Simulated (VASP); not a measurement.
# CaMg (P-6m2) in VASP: a series of runs

Runs on CaMg. Level: PBEsol. Tasks: single point.

All numbers are computed with VASP 6.6.1; they aren't measurements. Logs are shortened: lines on timing, memory, paths and dates and some standing lists are left out, and cuts for length are marked.

## Step 1: The cell of the first run

Symmetry: P-6m2, No. 187, hexagonal system. Conventional cell: a = 3.593 Å, b = 3.593 Å, c = 5.508 Å, α = 90.00°, β = 90.00°, γ = 120.00°. Ca (site symmetry -6m2) has 6 Mg at 3.45 Å and 6 Ca at 3.59 Å within 4.5 Å. Within 4.5 Å of Mg (site symmetry -6m2) lie 6 Ca at 3.45 Å and 6 Mg at 3.59 Å.

## Step 2: Single point, PBEsol

INCAR reads:

```
SYSTEM = CaMg
PREC = Accurate
ENCUT = 520
EDIFF = 1E-6
ISMEAR = 1
SIGMA = 0.1
LREAL = .FALSE.
LASPH = .TRUE.
NELM = 80
ALGO = Normal
ISIF = 2
LWAVE = .FALSE.
LCHARG = .TRUE.
GGA = PS
LELF = .TRUE.
LVHAR = .TRUE.
NBANDS = 13
```

KPOINTS reads:

```
regular mesh
0
G
  9 9 5
  0 0 0
```

POSCAR reads:

```
CaMg
1.0
    3.5932384175      0.0000000000      0.0000000000
   -1.7966187190      3.1118355182      0.0000000000
    0.0000000000      0.0000000000      5.5075250199
Ca Mg
1 1
Direct
    0.0000000000      0.0000000000      0.5000000000
    0.6666666667      0.3333333333      0.0000000000
```

Potentials or basis: VASP PAW PBE potentials, release 64 (Ca_sv, Mg).

Command:

```bash
$ cat potpaw_PBE.64/Ca_sv/POTCAR potpaw_PBE.64/Mg/POTCAR > POTCAR
$ mpirun -np 1 vasp_std > vasp.out
```

OUTCAR:

```text
SYSTEM = CaMg
   PREC = Accurate
   ENCUT = 520
   EDIFF = 1E-6
   ISMEAR = 1
   LREAL = .FALSE.
   LASPH = .TRUE.
   NELM = 80
   ISIF = 2
   GGA = PS

 ion  position               nearest neighbor table
   1  0.000  0.000  0.500-
   2  0.667  0.333  0.000-

  LATTYP: Found a hexagonal cell.
 ALAT       =     3.5932384175
 C/A-ratio  =     1.5327468929

  Lattice vectors:

 A1 = (   3.5932384175,   0.0000000000,   0.0000000000)
 A2 = (  -1.7966187190,   3.1118355182,   0.0000000000)
 A3 = (   0.0000000000,   0.0000000000,   5.5075250199)

Analysis of symmetry for initial positions (statically):
=====================================================================
 Subroutine PRICEL returns:
 Original cell was already a primitive cell.

 Routine SETGRP: Setting up the symmetry group for a
 hexagonal supercell.

 Subroutine GETGRP returns: Found 12 space group operations
 (whereof 12 operations were pure point group operations)
 out of a pool of 24 trial point group operations.

The static configuration has the point symmetry D_3h.

Analysis of symmetry for dynamics (positions and initial velocities):
=====================================================================
 Subroutine PRICEL returns:
 Original cell was already a primitive cell.

 Routine SETGRP: Setting up the symmetry group for a
 hexagonal supercell.

 Subroutine GETGRP returns: Found 12 space group operations
 (whereof 12 operations were pure point group operations)
 out of a pool of 24 trial point group operations.

The dynamic configuration has the point symmetry D_3h.

 Subroutine INISYM returns: Found 12 space group operations
 (whereof 12 operations are pure point group operations),
 and found     1 'primitive' translations

----------------------------------------------------------------------------------------

                                     Primitive cell

  volume of cell :      61.5828

  direct lattice vectors                    reciprocal lattice vectors
     3.593238417  0.000000000  0.000000000     0.278300487  0.160676829  0.000000000
    -1.796618719  3.111835518  0.000000000     0.000000000  0.321353746  0.000000000
     0.000000000  0.000000000  5.507525020     0.000000000  0.000000000  0.181569761

  length of vectors
     3.593238417  3.593237971  5.507525020     0.321353706  0.321353746  0.181569761

  position of ions in fractional coordinates (direct lattice)
     0.000000000  0.000000000  0.500000000
     0.666666667  0.333333333  0.000000000

  ion indices of the primitive-cell ions
   primitive index   ion index
                 1           1
                 2           2

----------------------------------------------------------------------------------------

 KPOINTS: regular mesh

Automatic generation of k-mesh.
 Grid dimensions read from file:
 generate k-points for:    9    9    5

 Generating k-lattice:

  Cartesian coordinates                     Fractional coordinates (reciprocal lattice)
     0.030922276  0.017852981  0.000000000     0.111111111  0.000000000  0.000000000
     0.000000000  0.035705972  0.000000000     0.000000000  0.111111111  0.000000000
     0.000000000  0.000000000  0.036313952     0.000000000  0.000000000  0.200000000

  Length of vectors
     0.035705967  0.035705972  0.036313952

  Shift w.r.t. Gamma in fractional coordinates (k-lattice)
     0.000000000  0.000000000  0.000000000

 Subroutine IBZKPT returns following result:
 ===========================================

 Found     36 irreducible k-points:

 Following reciprocal coordinates:
            Coordinates               Weight
  0.000000  0.000000  0.000000      1.000000
  0.111111 -0.000000  0.000000      6.000000
  0.222222 -0.000000  0.000000      6.000000
  0.333333  0.000000  0.000000      6.000000
  0.444444 -0.000000  0.000000      6.000000
  0.111111  0.111111  0.000000      6.000000
[... 16 lines left out ...]
  0.333333  0.222222  0.200000     24.000000
  0.333333  0.333333  0.200000      4.000000
 [... further k-points ...]
   k-points           NKPTS =     36   k-points in BZ     NKDIM =     36   number of bands    NBANDS=     13
   number of dos      NEDOS =    301   number of ions     NIONS =      2
   total plane-waves  NPLWV =  32928
   dimension x,y,z NGX =    28 NGY =   28 NGZ =   42
   dimension x,y,z NGXF=    56 NGYF=   56 NGZF=   84
   ions per type =               1   1
   NGX,Y,Z   is equivalent  to a cutoff of  12.95, 12.95, 12.68 a.u.
   NGXF,Y,Z  is equivalent  to a cutoff of  25.91, 25.91, 25.36 a.u.
 SYSTEM =  CaMg
   PREC   = accura    normal or accurate (medium, high low for compatibility)
   ISTART =      0    job   : 0-new  1-cont  2-samecut
   ICHARG =      2    charge: 1-file 2-atom 10-const
   ISPIN  =      1    spin polarized calculation?
   LNONCOLLINEAR =      F non collinear calculations
   LSORBIT =      F    spin-orbit coupling
   LASPH  =      T    aspherical Exc in radial PAW
   ENCUT  =  520.0 eV  38.22 Ry    6.18 a.u.   6.68  6.68 10.24*2*pi/ulx,y,z
   NELM   =     80;   NELMIN=  2; NELMDL= -5     # of ELM steps
   EDIFF  = 0.1E-05   stopping-criterion for ELM
   LREAL  =      F    real-space projection
   EDIFFG = 0.1E-04   stopping-criterion for IOM
   NSW    =      0    number of steps for IOM
   IBRION =     -1    ionic relax: 0-MD 1-quasi-New 2-CG
   NFREE  =      0    steps in history (QN), initial steepest desc. (CG)
   ISIF   =      2    stress and relaxation
   ISYM   =      2    0-nonsym 1-usesym 2-fastsym
   POTIM  = 0.5000    time-step for ionic-motion
   TEBEG  =    0.0;   TEEND  =   0.0 temperature during run
   PSTRESS=    0.0 pullay stress
   NELECT =      12.0000    total number of electrons
   NUPDOWN=      -1.0000    fix difference up-down
   EMIN   =  10.00;   EMAX   =-10.00  energy-range for DOS
   EFERMI =   0.00;   METHOD = LEGACY
   ISMEAR =     1;   SIGMA  =   0.10  broadening in eV -4-tet -1-fermi 0-gaus
   EFERMI_NEDOS =   21; number of points for ismear=-14 and -15
   IALGO  =     38    algorithm
   IMIX   =      4    mixing-type and parameters
     AMIX     =   0.40;   BMIX     =  1.00
     AMIX_MAG =   1.60;   BMIX_MAG =  1.00
  volume/ion in A,a.u.               =      30.79       207.79
  Fermi-wavevector in a.u.,A,eV,Ry     =   0.949108  1.793554 12.256204  0.900806
  Thomas-Fermi vector in A             =   2.077360
   LORBIT       =      0    0 simple, 1 ext, 2 COOP (PROOUT), +10 PAW based schemes
   GGA     = PS    functional components
   LHFCALC =     F    Hartree Fock is set to
   AEXX    =    0.0000 exact exchange contribution
   IVDW    =     0    specifies the selected vdW correction
   LEPSILON=     F    determine dielectric tensor
   LRPA    =     F    only Hartree local field effects (RPA)
 non-spin polarized calculation
 Methfessel and Paxton  Order N= 1 SIGMA  =   0.10
  energy-cutoff  :      520.00
  volume of cell :       61.58
 maximum number of plane-waves:      1701
 NGX is ok and might be reduce to    28
   NGX = 13   NGY = 13   NGZ = 21

 number of electron      12.0000001 magnetization

 Free energy of the ion-electron system (eV)
  ---------------------------------------------------
  ext. energy  EPLUGINS =         0.00000000
  ---------------------------------------------------
  free energy    TOTEN  =        -3.73225751 eV

  energy without entropy =       -3.73289168  energy(sigma->0) =       -3.73246890

 E-fermi :   2.2501     XC(G=0):  -8.2730

 val. band max:        2.1975842587   @ k =   0.2222  -0.0000   0.0000
 cond. band min:       2.2726538756   @ k =   0.4444   0.1111   0.4000
 fundamental gap:      0.0750696169
 Fermi energy:         2.2501159956

 k-point     1 :       0.0000    0.0000    0.0000
  band No.  band energies     occupation
      1     -39.0642      2.00000
      2     -20.1587      2.00000
      3     -20.0389      2.00000
      4     -20.0389      2.00000
      5      -3.0240      2.00000
      6       1.4971      2.00000
      7       1.9759      2.00073
      8       5.0141      0.00000
      9       5.0141      0.00000
     10       6.3733      0.00000
     11       6.3733      0.00000
     12       7.1753      0.00000
     13      11.7472      0.00000

 k-point     2 :       0.1111   -0.0000    0.0000
  band No.  band energies     occupation
      1     -39.0608      2.00000
      2     -20.1539      2.00000
      3     -20.0699      2.00000
      4     -20.0460      2.00000
      5      -2.8179      2.00000
      6       1.7144      2.00000
      7       2.0339      2.00915
      8       4.6956      0.00000
      9       5.1920      0.00000
     10       6.2924      0.00000
     11       6.3539      0.00000
     12       7.1492      0.00000
     13       9.7823      0.00000

 k-point     3 :       0.2222   -0.0000    0.0000
  band No.  band energies     occupation
      1     -39.0522      2.00000
      2     -20.1476      2.00000
      3     -20.1420      2.00000
      4     -20.0639      2.00000
      5      -2.2143      2.00000
      6       2.1976      1.76737
      7       2.2919      0.35620
      8       3.9571     -0.00000
      9       5.6947      0.00000
     10       6.0979      0.00000
     11       6.2821      0.00000
     12       6.7459      0.00000
     13       8.0968      0.00000

 k-point     4 :       0.3333    0.0000    0.0000
  band No.  band energies     occupation
      1     -39.0424      2.00000
      2     -20.2345      2.00000
      3     -20.1284      2.00000
      4     -20.0841      2.00000
      5      -1.2525      2.00000
      6       2.4233     -0.03438
      7       2.7681     -0.00000
      8       3.0761     -0.00000
      9       5.8834      0.00000
     10       5.8924      0.00000
     11       6.1306      0.00000
     12       6.4191      0.00000
     13       7.7382      0.00000

 k-point     5 :       0.4444   -0.0000    0.0000
  band No.  band energies     occupation
      1     -39.0361      2.00000
      2     -20.2903      2.00000
      3     -20.1195      2.00000
      4     -20.0973      2.00000
      5      -0.0051      2.00000
      6       1.5250      2.00000
      7       2.6049     -0.00001
      8       3.1098     -0.00000
      9       5.7659      0.00000
     10       5.9627      0.00000
     11       6.1042      0.00000
     12       7.1390      0.00000
     13       7.6057      0.00000
[... 257 lines left out ...]
 k-point    22 :       0.2222    0.2222    0.2000
  band No.  band energies     occupation
      1     -39.0381      2.00000
      2     -20.2385      2.00000
      3     -20.1275      2.00000
      4     -20.1230      2.00000
      5      -0.5374      2.00000
      6       2.0704      2.02909
      7       2.9419     -0.00000
      8       3.4296     -0.00000
      9       4.5741      0.00000
     10       5.6563      0.00000
     11       5.9998      0.00000
     12       6.9533      0.00000
     13       7.4747      0.00000

 k-point    23 :       0.3333    0.2222    0.2000
  band No.  band energies     occupation
      1     -39.0332      2.00000
      2     -20.2579      2.00000
      3     -20.1616      2.00000
      4     -20.1161      2.00000
      5       0.6550      2.00000
      6       1.9914      2.00156
      7       2.7101     -0.00000
      8       3.0612     -0.00000
      9       3.9499     -0.00000
     10       5.7739      0.00000
     11       6.1476      0.00000
     12       6.4831      0.00000
     13       7.8427      0.00000

 k-point    24 :       0.3333    0.3333    0.2000
  band No.  band energies     occupation
      1     -39.0315      2.00000
      2     -20.2202      2.00000
      3     -20.2181      2.00000
      4     -20.1137      2.00000
      5       1.6017      2.00000
      6       1.9784      2.00083
      7       2.1896      1.84455
      8       3.0485     -0.00000
      9       3.5238     -0.00000
     10       5.8286      0.00000
     11       6.1501      0.00000
     12       6.2611      0.00000
     13       7.5272      0.00000

 [... further k-points ...]
[... 5 lines left out ...]
  --------------------------------------------------------------------------------------
  -------------------------------------------------------------------------------------
  Total        0.3254222      0.3254222      0.2364280      0.0000001      0.0000000      0.0000000
  in kB        8.4663977      8.4663964      6.1510650      0.0000013      0.0000000      0.0000000
  external PRESSURE =       7.6946197 kB  Pullay stress =       0.0000000 kB

 VOLUME and BASIS-vectors are now :
 -----------------------------------------------------------------------------
  energy-cutoff  :      520.00
  volume of cell :       61.58
      direct lattice vectors                 reciprocal lattice vectors
     3.593238417  0.000000000  0.000000000     0.278300487  0.160676829  0.000000000
    -1.796618719  3.111835518  0.000000000     0.000000000  0.321353746  0.000000000
     0.000000000  0.000000000  5.507525020     0.000000000  0.000000000  0.181569761

 POSITION                                       TOTAL-FORCE (eV/Angst)
 -----------------------------------------------------------------------------------
      0.00000      0.00000      2.75376        -0.000000      0.000000      0.000000
      1.79662      1.03728      0.00000         0.000000      0.000000      0.000000
 -----------------------------------------------------------------------------------
    total drift:                               -0.000000     -0.000000      0.000000

  FREE ENERGIE OF THE ION-ELECTRON SYSTEM (eV)
  ---------------------------------------------------
  free  energy   TOTEN  =        -3.7322575127 eV

  energy  without entropy=       -3.7328916790  energy(sigma->0) =       -3.73246890
```

It took 24 s on 1 thread of Intel Xeon Platinum 8375C at 2.90GHz (Ice Lake), shared host; peak memory 0.19 GiB.

Results:

```
Free energy            : -3.7323 eV
Pressure               : 0.8 GPa
Band gap on the k mesh : zero (band 6 reaches 2.64 eV, above the bottom of band 7 at 1.96 eV)
```

Stress tensor (GPa, compression positive):
```
0.85 0.00 0.00
0.00 0.85 0.00
0.00 0.00 0.62
```

Caveat: the PAW data sets were made with another functional, which shifts forces and pressure a little.

## Step 3: Single point, PBEsol

This run uses another cell than the first one, of 31.77 Å³/atom, 1.032 times its volume.

INCAR reads:

```
ALGO = Normal
EDIFF = 1E-6
ENCUT = 520
GGA = PS
ISIF = 2
ISMEAR = 1
LASPH = T
LCHARG = F
LREAL = F
LWAVE = F
NBANDS = 13
NELM = 60
PREC = Accurate
SIGMA = 0.1
```

KPOINTS reads:

```
k-points
0
Gamma
  9 9 5
```

POSCAR reads:

```
CaMg
1.0
    3.6310647595      0.0000000000      0.0000000000
   -1.8155318848      3.1445940889      0.0000000000
    0.0000000000      0.0000000000      5.5655032281
Ca Mg
1 1
Direct
    0.0000000000      0.0000000000      0.5000000000
    0.6666666667      0.3333333333      0.0000000000
```

Potentials or basis: VASP PAW PBE potentials, release 64 (Ca_sv, Mg).

Command:

```bash
$ cat potpaw_PBE.64/Ca_sv/POTCAR potpaw_PBE.64/Mg/POTCAR > POTCAR
$ mpirun -np 1 vasp_std > vasp.out
```

Wall time 26 s (1 thread of Intel Xeon Platinum 8375C at 2.90GHz (Ice Lake), shared host); peak memory 0.19 GiB.

Results (log left out):

| Quantity | Value |
| --- | --- |
| Free energy | -3.7371 eV |
| Pressure | 0.0 GPa |
| Band gap on the k mesh | zero (band 6 reaches 2.52 eV, above the bottom of band 7 at 1.83 eV) |

Stress tensor (GPa, compression positive):
```
 0.12  0.00  0.00
 0.00  0.12  0.00
 0.00  0.00 -0.26
```

Levels at points of the mesh, in eV from the Fermi level:
```tsv
k point	band 3	band 4	band 5	band 6	band 7	band 8	band 9	band 10
(0.00, 0.00, 0.00)	-22.36	-22.36	-5.18	-0.74	-0.28	2.73	2.73	4.04
```

Caveat: the PAW data sets were made with another functional, which shifts forces and pressure a little.

## Step 4: Single point, PBEsol

This run uses another cell than the first one, of 32.76 Å³/atom, 1.064 times its volume.

INCAR reads:

```
PREC = Accurate
ENCUT = 520
EDIFF = 1E-6
ISMEAR = 1
SIGMA = 0.1
LREAL = False
LASPH = True
NELM = 80
ALGO = Normal
ISIF = 2
LWAVE = False
LCHARG = False
GGA = PS
NBANDS = 13
```

KPOINTS reads:

```
Automatic mesh
0
Gamma
  9 9 5
```

POSCAR reads:

```
CaMg
1.0
    3.6681190000      0.0000000000      0.0000000000
   -1.8340590000      3.1766840000      0.0000000000
    0.0000000000      0.0000000000      5.6222980000
Ca Mg
1 1
Direct
    0.0000000000      0.0000000000      0.5000000000
    0.6666666667      0.3333333333      0.0000000000
```

Command:

```bash
$ cat potpaw_PBE.64/Ca_sv/POTCAR potpaw_PBE.64/Mg/POTCAR > POTCAR
$ mpirun -np 1 vasp_std > vasp.out
```

Wall time 24 s (1 thread of Intel Xeon Platinum 8375C at 2.90GHz (Ice Lake), shared host); peak memory 0.19 GiB.

It converged, with:

```yaml
Free_energy: -3.7330 eV
Pressure: -0.7 GPa
Band_gap_on_the_k_mesh: zero (band 6 reaches 2.40 eV, above the bottom of band 7 at 1.69 eV)
```

Stress tensor (GPa, compression positive):
```
-0.52  0.00  0.00
 0.00 -0.52  0.00
 0.00  0.00 -1.00
```

Levels at points of the mesh, in eV from the Fermi level:
```
           k point  band 2  band 3  band 4  band 5  band 6  band 7  band 8  band 9  band 10  band 11
(0.00, 0.00, 0.00)  -22.53  -22.43  -22.43   -5.10   -0.73   -0.29    2.69    2.69     3.96     3.96
```

Caveat: the PAW data sets were made with another functional, which shifts forces and pressure a little.

## Step 5: Summary

```tsv
cell	gap on the mesh (eV)	pressure (GPa)
a = 3.593, b = 3.593, c = 5.508 Å, angles 90.0, 90.0, 120.0°, 2 atoms	none	0.8
a = 3.631, b = 3.631, c = 5.566 Å, angles 90.0, 90.0, 120.0°, 2 atoms	none	0.0
a = 3.668, b = 3.668, c = 5.622 Å, angles 90.0, 90.0, 120.0°, 2 atoms	none	-0.7
```

Alike in all rows: task single point; level PBEsol; potentials or basis VASP PAW PBE potentials, release 64 (Ca_sv, Mg); no spin polarisation; k mesh 9 × 9 × 5; cutoff (eV) 520; smearing methfessel-paxton 0.1 eV.

Caveats: the PAW data sets were made with another functional, which shifts forces and pressure a little.

Absolute energies hang on the potentials; compare differences alone.
